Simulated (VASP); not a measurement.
Si:

```
Si
1.0
     3.83132    0.00000    0.00000
    -1.91566    3.31802    0.00000
     0.00000    0.00000    6.33262
Si
4
Direct
  0.66667 0.33333 0.93699
  0.33333 0.66667 0.43699
  0.66667 0.33333 0.56301
  0.33333 0.66667 0.06301
```

| Quantity | Value |
| --- | --- |
| Program | VASP 6.6.1 |
| Task | relaxation of cell and atoms |
| Functional | BLYP |
| Potentials or basis | VASP PAW PBE potentials, release 64 (Si) |
| Cutoff | 600 eV |
| k mesh | 8 × 8 × 4 |
| Occupations | fermi-dirac, width 0.05 eV |
| Spin | no spin polarisation |

At the start: pressure 4.6 GPa; volume 20.13 Å³/atom.

Q: How do energy, volume and symmetry change on relaxing?

A: Over 7 steps the energy falls by 14.6 meV/atom and the volume is 21.20 Å³/atom (+5.4 %); space group P6_3/mmc (No. 194, to 0.05 Å).

The path:
```tsv
step	energy change (eV)	largest force (eV/Å)	pressure (GPa)	volume (Å³)
1	0.0000	0.0037	4.57	80.50
2	-0.0406	0.0233	-2.17	87.37
3	-0.0585	0.0163	0.00	84.81
4	-0.0585	0.0161	0.08	84.72
5	-0.0585	0.0003	0.08	84.72
6	-0.0585	0.0024	0.08	84.72
7	-0.0585	0.0009	0.00	84.81
```

Final structure:
```cif
data_structure
_symmetry_space_group_name_H-M 'P 1'
_symmetry_Int_Tables_number 1
_cell_length_a 3.8987
_cell_length_b 3.8987
_cell_length_c 6.4432
_cell_angle_alpha 90.000
_cell_angle_beta 90.000
_cell_angle_gamma 120.000
_cell_volume 84.81
loop_
_atom_site_label
_atom_site_type_symbol
_atom_site_fract_x
_atom_site_fract_y
_atom_site_fract_z
_atom_site_occupancy
Si1 Si 0.66667 0.33333 0.93713 1
Si2 Si 0.33333 0.66667 0.43713 1
Si3 Si 0.66667 0.33333 0.56287 1
Si4 Si 0.33333 0.66667 0.06287 1
```

Caveat: the PAW data sets were made with another functional, which shifts forces and pressure a little.

The BLYP cell relaxation behind this (4 atoms in its input) took 2.7 min on one MPI rank of AMD EPYC 7R43 (Zen 3). The command was `mpirun -np 1 vasp_std > vasp.out`. The host was shared with other jobs.
